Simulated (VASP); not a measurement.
# CaCu2O3 (Pmmn) in VASP: relaxation of cell and atoms with PBEsol

Aim: the relaxation of cell and atoms of CaCu2O3 with PBEsol.

All numbers are computed with VASP 6.6.1; they aren't measurements. Logs are shortened: lines on timing, memory, paths and dates and some standing lists are left out, and cuts for length are marked.

## 1. The cell of the first run

It takes space group Pmmn (No. 59, orthorhombic). The conventional cell has a = 4.110 Å, b = 9.850 Å, c = 3.470 Å, α = 90.00°, β = 90.00°, γ = 90.00°. Within 2.9 Å of Ca (site symmetry mm2) lie 6 O at 2.22 to 2.49 Å. Cu (site symmetry m) has 4 O at 1.87 to 2.06 Å within 2.5 Å. Within 2.5 Å of O (site symmetry m) lie 3 Cu at 1.88 to 2.06 Å and 2 Ca at 2.35 to 2.49 Å. O (site symmetry mm2) has 2 Cu at 1.87 Å and 2 Ca at 2.22 Å within 2.5 Å.

## 2. Relaxation of cell and atoms, PBEsol

Contents of INCAR:

```
PREC = Accurate
ENCUT = 600
EDIFF = 1E-6
ISMEAR = -1
SIGMA = 0.1
LREAL = F
LASPH = T
NELM = 80
ALGO = Normal
ISIF = 3
LWAVE = F
LCHARG = F
GGA = PS
IBRION = 2
NSW = 80
EDIFFG = -0.01
KPAR = 4
```

Contents of KPOINTS:

```
regular mesh
0
Gamma
  8 4 10
```

Contents of POSCAR:

```
CaCu2O3
1.0
    4.1100000000      0.0000000000      0.0000000000
    0.0000000000      9.8500000000      0.0000000000
    0.0000000000      0.0000000000      3.4700000000
Ca Cu O
2 4 6
Direct
    0.0000000000      0.0000000000      0.6567000000
    0.5000000000      0.5000000000      0.3433000000
    0.5000000000      0.8340000000      0.1534000000
    0.5000000000      0.1660000000      0.1534000000
    0.0000000000      0.3340000000      0.8466000000
    0.0000000000      0.6660000000      0.8466000000
    0.0000000000      0.8290000000      0.1290000000
    0.0000000000      0.1710000000      0.1290000000
    0.5000000000      0.3290000000      0.8710000000
    0.5000000000      0.6710000000      0.8710000000
    0.5000000000      0.0000000000      0.4150000000
    0.0000000000      0.5000000000      0.5850000000
```

Potentials or basis: VASP PAW PBE potentials, release 64 (Ca_sv, Cu, O).

Command:

```console
$ cat potpaw_PBE.64/Ca_sv/POTCAR potpaw_PBE.64/Cu/POTCAR potpaw_PBE.64/O/POTCAR > POTCAR
$ mpirun -np 4 vasp_std > vasp.out
```

OUTCAR:

```text
PREC = Accurate
   ENCUT = 600
   EDIFF = 1E-6
   ISMEAR = -1
   LREAL = F
   LASPH = T
   NELM = 80
   ISIF = 3
   GGA = PS
   IBRION = 2
   NSW = 80
   EDIFFG = -0.01

 ion  position               nearest neighbor table
   1  0.000  0.000  0.657-  11 2.22  11 2.22   7 2.35   8 2.35   8 2.49   7 2.49
   2  0.500  0.500  0.343-  12 2.22  12 2.22   9 2.35  10 2.35   9 2.49  10 2.49
   3  0.500  0.834  0.153-  11 1.87  10 1.88   7 2.06   7 2.06
   4  0.500  0.166  0.153-  11 1.87   9 1.88   8 2.06   8 2.06
   5  0.000  0.334  0.847-  12 1.87   8 1.88   9 2.06   9 2.06
   6  0.000  0.666  0.847-  12 1.87   7 1.88  10 2.06  10 2.06
   7  0.000  0.829  0.129-   6 1.88   3 2.06   3 2.06   1 2.35   1 2.49
   8  0.000  0.171  0.129-   5 1.88   4 2.06   4 2.06   1 2.35   1 2.49
   9  0.500  0.329  0.871-   4 1.88   5 2.06   5 2.06   2 2.35   2 2.49
  10  0.500  0.671  0.871-   3 1.88   6 2.06   6 2.06   2 2.35   2 2.49
  11  0.500  0.000  0.415-   3 1.87   4 1.87   1 2.22   1 2.22
  12  0.000  0.500  0.585-   5 1.87   6 1.87   2 2.22   2 2.22

  LATTYP: Found a simple orthorhombic cell.
 ALAT       =     3.4700000000
 B/A-ratio  =     1.1844380403
 C/A-ratio  =     2.8386167147

  Lattice vectors:

 A1 = (   0.0000000000,   0.0000000000,   3.4700000000)
 A2 = (   4.1100000000,   0.0000000000,   0.0000000000)
 A3 = (   0.0000000000,   9.8500000000,   0.0000000000)

Analysis of symmetry for initial positions (statically):
=====================================================================
 Subroutine PRICEL returns:
 Original cell was already a primitive cell.

 Routine SETGRP: Setting up the symmetry group for a
 simple orthorhombic supercell.

 Subroutine GETGRP returns: Found  8 space group operations
 (whereof  4 operations were pure point group operations)
 out of a pool of  8 trial point group operations.

The static configuration has the point symmetry C_2v.
 The point group associated with its full space group is D_2h.

Analysis of symmetry for dynamics (positions and initial velocities):
=====================================================================
 Subroutine PRICEL returns:
 Original cell was already a primitive cell.

 Routine SETGRP: Setting up the symmetry group for a
 simple orthorhombic supercell.

 Subroutine GETGRP returns: Found  8 space group operations
 (whereof  4 operations were pure point group operations)
 out of a pool of  8 trial point group operations.

The dynamic configuration has the point symmetry C_2v.
 The point group associated with its full space group is D_2h.

 Subroutine INISYM returns: Found  8 space group operations
 (whereof  4 operations are pure point group operations),
 and found     1 'primitive' translations

----------------------------------------------------------------------------------------

                                     Primitive cell

  volume of cell :     140.4777

  direct lattice vectors                    reciprocal lattice vectors
     4.110000000  0.000000000  0.000000000     0.243309002  0.000000000  0.000000000
     0.000000000  9.850000000  0.000000000     0.000000000  0.101522843  0.000000000
     0.000000000  0.000000000  3.470000000     0.000000000  0.000000000  0.288184438

  length of vectors
     4.110000000  9.850000000  3.470000000     0.243309002  0.101522843  0.288184438

  position of ions in fractional coordinates (direct lattice)
     0.000000000  0.000000000  0.656700000
     0.500000000  0.500000000  0.343300000
     0.500000000  0.834000000  0.153400000
     0.500000000  0.166000000  0.153400000
     0.000000000  0.334000000  0.846600000
     0.000000000  0.666000000  0.846600000
     0.000000000  0.829000000  0.129000000
     0.000000000  0.171000000  0.129000000
     0.500000000  0.329000000  0.871000000
     0.500000000  0.671000000  0.871000000
     0.500000000  0.000000000  0.415000000
     0.000000000  0.500000000  0.585000000

  ion indices of the primitive-cell ions
   primitive index   ion index
                 1           1
                 2           2
                 3           3
                 4           4
                 5           5
[... 25 lines left out ...]

  Shift w.r.t. Gamma in fractional coordinates (k-lattice)
     0.000000000  0.000000000  0.000000000

 Subroutine IBZKPT returns following result:
 ===========================================

 Found     90 irreducible k-points:

 Following reciprocal coordinates:
            Coordinates               Weight
  0.000000  0.000000  0.000000      1.000000
  0.125000  0.000000  0.000000      2.000000
  0.250000  0.000000  0.000000      2.000000
  0.375000  0.000000  0.000000      2.000000
  0.500000  0.000000  0.000000      1.000000
  0.000000  0.250000  0.000000      2.000000
[... 16 lines left out ...]
  0.250000  0.250000  0.100000      8.000000
  0.375000  0.250000  0.100000      8.000000
 [... further k-points ...]
   k-points           NKPTS =     90   k-points in BZ     NKDIM =     90   number of bands    NBANDS=     60
   number of dos      NEDOS =    301   number of ions     NIONS =     12
   total plane-waves  NPLWV =  80640
   dimension x,y,z NGX =    36 NGY =   80 NGZ =   28
   dimension x,y,z NGXF=    72 NGYF=  160 NGZF=   56
   ions per type =               2   4   6
   NGX,Y,Z   is equivalent  to a cutoff of  14.56, 13.50, 13.41 a.u.
   NGXF,Y,Z  is equivalent  to a cutoff of  29.12, 27.00, 26.83 a.u.
 SYSTEM =  unknown system
   PREC   = accura    normal or accurate (medium, high low for compatibility)
   ISTART =      0    job   : 0-new  1-cont  2-samecut
   ICHARG =      2    charge: 1-file 2-atom 10-const
   ISPIN  =      1    spin polarized calculation?
   LNONCOLLINEAR =      F non collinear calculations
   LSORBIT =      F    spin-orbit coupling
   LASPH  =      T    aspherical Exc in radial PAW
   ENCUT  =  600.0 eV  44.10 Ry    6.64 a.u.   8.21 19.67  6.93*2*pi/ulx,y,z
   NELM   =     80;   NELMIN=  2; NELMDL= -5     # of ELM steps
   EDIFF  = 0.1E-05   stopping-criterion for ELM
   LREAL  =      F    real-space projection
   EDIFFG = -.1E-01   stopping-criterion for IOM
   NSW    =     80    number of steps for IOM
   IBRION =      2    ionic relax: 0-MD 1-quasi-New 2-CG
   NFREE  =      1    steps in history (QN), initial steepest desc. (CG)
   ISIF   =      3    stress and relaxation
   ISYM   =      2    0-nonsym 1-usesym 2-fastsym
   POTIM  = 0.5000    time-step for ionic-motion
   TEBEG  =    0.0;   TEEND  =   0.0 temperature during run
   PSTRESS=    0.0 pullay stress
   NELECT =     100.0000    total number of electrons
   NUPDOWN=      -1.0000    fix difference up-down
   EMIN   =  10.00;   EMAX   =-10.00  energy-range for DOS
   EFERMI =   0.00;   METHOD = LEGACY
   ISMEAR =    -1;   SIGMA  =   0.10  broadening in eV -4-tet -1-fermi 0-gaus
   EFERMI_NEDOS =   21; number of points for ismear=-14 and -15
   IALGO  =     38    algorithm
   IMIX   =      4    mixing-type and parameters
     AMIX     =   0.40;   BMIX     =  1.00
     AMIX_MAG =   1.60;   BMIX_MAG =  1.00
  volume/ion in A,a.u.               =      11.71        79.00
  Fermi-wavevector in a.u.,A,eV,Ry     =   1.461747  2.762302 29.071642  2.136705
  Thomas-Fermi vector in A             =   2.578042
   LORBIT       =      0    0 simple, 1 ext, 2 COOP (PROOUT), +10 PAW based schemes
   GGA     = PS    functional components
   LHFCALC =     F    Hartree Fock is set to
   AEXX    =    0.0000 exact exchange contribution
   IVDW    =     0    specifies the selected vdW correction
   LEPSILON=     F    determine dielectric tensor
   LRPA    =     F    only Hartree local field effects (RPA)
 conjugate gradient relaxation of ions
 non-spin polarized calculation
  energy-cutoff  :      600.00
  volume of cell :      140.48
 maximum number of plane-waves:      4728
 NGX is ok and might be reduce to    36
   NGX = 17   NGY = 39   NGZ = 13

--------------------------------------- Ionic step        1  -------------------------------------------

 number of electron     100.0000000 magnetization

 number of electron      99.9999951 magnetization

 Free energy of the ion-electron system (eV)
  ---------------------------------------------------
  ext. energy  EPLUGINS =         0.00000000
  ---------------------------------------------------
  free energy    TOTEN  =       -69.53964775 eV

  energy without entropy =      -69.43810147  energy(sigma->0) =      -69.48887461

------------------------ aborting loop because EDIFF is reached ----------------------------------------

  FORCE on cell =-STRESS in cart. coord.  units (eV):
  Direction    XX          YY          ZZ          XY          YZ          ZX
  --------------------------------------------------------------------------------------
  -------------------------------------------------------------------------------------
  Total       -0.8164556     -0.5284964      1.1770095      0.0000000      0.0000000      0.0000000
  in kB       -9.3118429     -6.0276095     13.4240331      0.0000000      0.0000000      0.0000000
  external PRESSURE =      -0.6384731 kB  Pullay stress =       0.0000000 kB
[... 119 lines left out ...]
  FREE ENERGIE OF THE ION-ELECTRON SYSTEM (eV)
  ---------------------------------------------------
  free  energy   TOTEN  =       -69.5550004467 eV

  energy  without entropy=      -69.4559467872  energy(sigma->0) =      -69.50547362

[... ionic steps 4 to 40 ...]

--------------------------------------- Ionic step       41  -------------------------------------------

 number of electron      99.9999957 magnetization

------------------------ aborting loop because EDIFF is reached ----------------------------------------
[... 87 lines left out ...]
--------------------------------------- Ionic step       43  -------------------------------------------

 number of electron      99.9999958 magnetization

 Free energy of the ion-electron system (eV)
  ---------------------------------------------------
  ext. energy  EPLUGINS =         0.00000000
  ---------------------------------------------------
  free energy    TOTEN  =       -69.61522359 eV

  energy without entropy =      -69.51085222  energy(sigma->0) =      -69.56303790

 E-fermi :   4.2174     XC(G=0): -11.1605

 val. band max:        4.2097614598   @ k =   0.2500   0.0000   0.2000
 cond. band min:       4.2258894746   @ k =   0.2500   0.0000   0.2000
 fundamental gap:      0.0161280148
 Fermi energy:         4.2174374859

 k-point     1 :       0.0000    0.0000    0.0000
  band No.  band energies     occupation
      1     -34.5833      2.00000
      2     -34.5831      2.00000
      3     -16.1809      2.00000
      4     -16.0648      2.00000
      5     -15.8073      2.00000
      6     -15.8050      2.00000
[... 1501 lines left out ...]
     59       9.7339      0.00000
     60       9.9270      0.00000

 [... further k-points ...]

------------------------ aborting loop because EDIFF is reached ----------------------------------------

  FORCE on cell =-STRESS in cart. coord.  units (eV):
  Direction    XX          YY          ZZ          XY          YZ          ZX
  --------------------------------------------------------------------------------------
  -------------------------------------------------------------------------------------
  Total       -0.0156002      0.0336089      0.0066162      0.0000000      0.0000000      0.0000000
  in kB       -0.1721647      0.3709089      0.0730170      0.0000000      0.0000000      0.0000000
  external PRESSURE =       0.0905870 kB  Pullay stress =       0.0000000 kB
[... 27 lines left out ...]
  FREE ENERGIE OF THE ION-ELECTRON SYSTEM (eV)
  ---------------------------------------------------
  free  energy   TOTEN  =       -69.6152235897 eV

  energy  without entropy=      -69.5108522168  energy(sigma->0) =      -69.56303790

 reached required accuracy - stopping structural energy minimisation
```

Run time: 68 min. Hardware: 4 MPI ranks of Intel Xeon 6975P-C (Granite Rapids), shared host; peak memory 0.8 GiB.

Results:

```yaml
Free_energy: -69.6152 eV
Relaxed_volume: 12.10 Å³/atom
Relaxed_cell: a = 4.066 Å, b = 10.018 Å, c = 3.564 Å, α = 90.00°, β = 90.00°, γ = 90.00°
Space_group_after_relaxing_to_0.1_Å: Pmmn (No. 59)
Energy_gained_by_relaxing: 6.3 meV/atom
Ionic_steps: 43
Pressure_after_relaxing: 0.0 GPa
Largest_force_after_relaxing: 0.009 eV/Å
Band_gap_on_the_k_mesh: zero (bands 50 and 51 overlap by 1.67 eV)
```

Forces on the atoms (eV/Å):
```
Ca   0.000  0.000 -0.005
Ca   0.000  0.000  0.005
Cu   0.000  0.004 -0.003
Cu   0.000 -0.004 -0.003
Cu   0.000  0.004  0.003
Cu   0.000 -0.004  0.003
O    0.000  0.009 -0.003
O    0.000 -0.009 -0.003
O    0.000  0.009  0.003
O    0.000 -0.009  0.003
O    0.000  0.000 -0.003
O    0.000  0.000  0.003
```

The path:
```tsv
step	energy change (eV)	largest force (eV/Å)	pressure (GPa)	volume (Å³)
1	0.0000	0.2355	-0.06	140.48
3	-0.0154	0.2367	0.69	140.32
5	-0.0359	0.0932	0.11	142.28
7	-0.0455	0.1080	-0.28	143.38
9	-0.0475	0.1619	-0.67	144.18
11	-0.0538	0.1467	-0.26	144.06
13	-0.0594	0.0932	0.36	144.29
15	-0.0636	0.1372	-0.13	145.09
17	-0.0684	0.1346	-0.46	146.04
19	-0.0710	0.0341	-0.05	145.54
21	-0.0718	0.0243	0.10	145.33
23	-0.0729	0.0410	0.06	145.17
25	-0.0733	0.0797	-0.33	145.44
27	-0.0739	0.0561	-0.22	145.29
29	-0.0749	0.0193	-0.06	145.08
31	-0.0752	0.0146	0.20	144.83
33	-0.0754	0.0118	0.06	144.97
35	-0.0755	0.0131	0.08	145.07
37	-0.0755	0.0142	0.08	145.11
39	-0.0755	0.0130	-0.10	145.20
41	-0.0756	0.0109	0.02	145.16
43	-0.0756	0.0094	0.01	145.18
```

Final structure:
```
Ca Cu O
1.0
     4.06624    0.00000    0.00000
     0.00000   10.01813    0.00000
     0.00000    0.00000    3.56384
Ca Cu O
2 4 6
Cartesian
  0.0000 0.0000 2.2216
  2.0331 5.0091 1.3422
  2.0331 8.3694 0.4611
  2.0331 1.6488 0.4611
  0.0000 3.3603 3.1028
  0.0000 6.6578 3.1028
  0.0000 8.3524 0.3489
  0.0000 1.6658 0.3489
  2.0331 3.3433 3.2150
  2.0331 6.6748 3.2150
  2.0331 0.0000 1.3068
  0.0000 5.0091 2.2570
```

Levels at points of the mesh, in eV from the Fermi level:
```
           k point  band 47  band 48  band 49  band 50  band 51  band 52  band 53  band 54
(0.00, 0.00, 0.00)    -1.38    -1.34    -1.17    -1.07    -0.94    -0.91     2.07     3.43
(0.50, 0.00, 0.00)    -1.04    -1.04     0.48     0.48     1.03     1.03     3.86     3.86
(0.00, 0.50, 0.00)    -1.26    -1.26    -1.25    -1.25    -0.99    -0.99     2.76     2.76
(0.50, 0.50, 0.00)    -1.07    -1.07     0.59     0.59     0.94     0.94     4.00     4.00
(0.00, 0.00, 0.50)    -1.39    -1.36    -1.34    -1.08    -0.76    -0.74     4.40     5.02
(0.50, 0.00, 0.50)    -1.18    -1.18     0.57     0.57     0.74     0.74     3.87     3.87
(0.00, 0.50, 0.50)    -1.31    -1.31    -1.22    -1.22    -0.75    -0.75     4.65     4.65
(0.50, 0.50, 0.50)    -1.11    -1.11     0.57     0.57     0.76     0.76     3.85     3.85
```

Caveat: the PAW data sets were made with another functional, which shifts forces and pressure a little; semilocal functionals often make such compounds metallic where correlation or magnetic order opens a gap, which also shifts bond lengths.
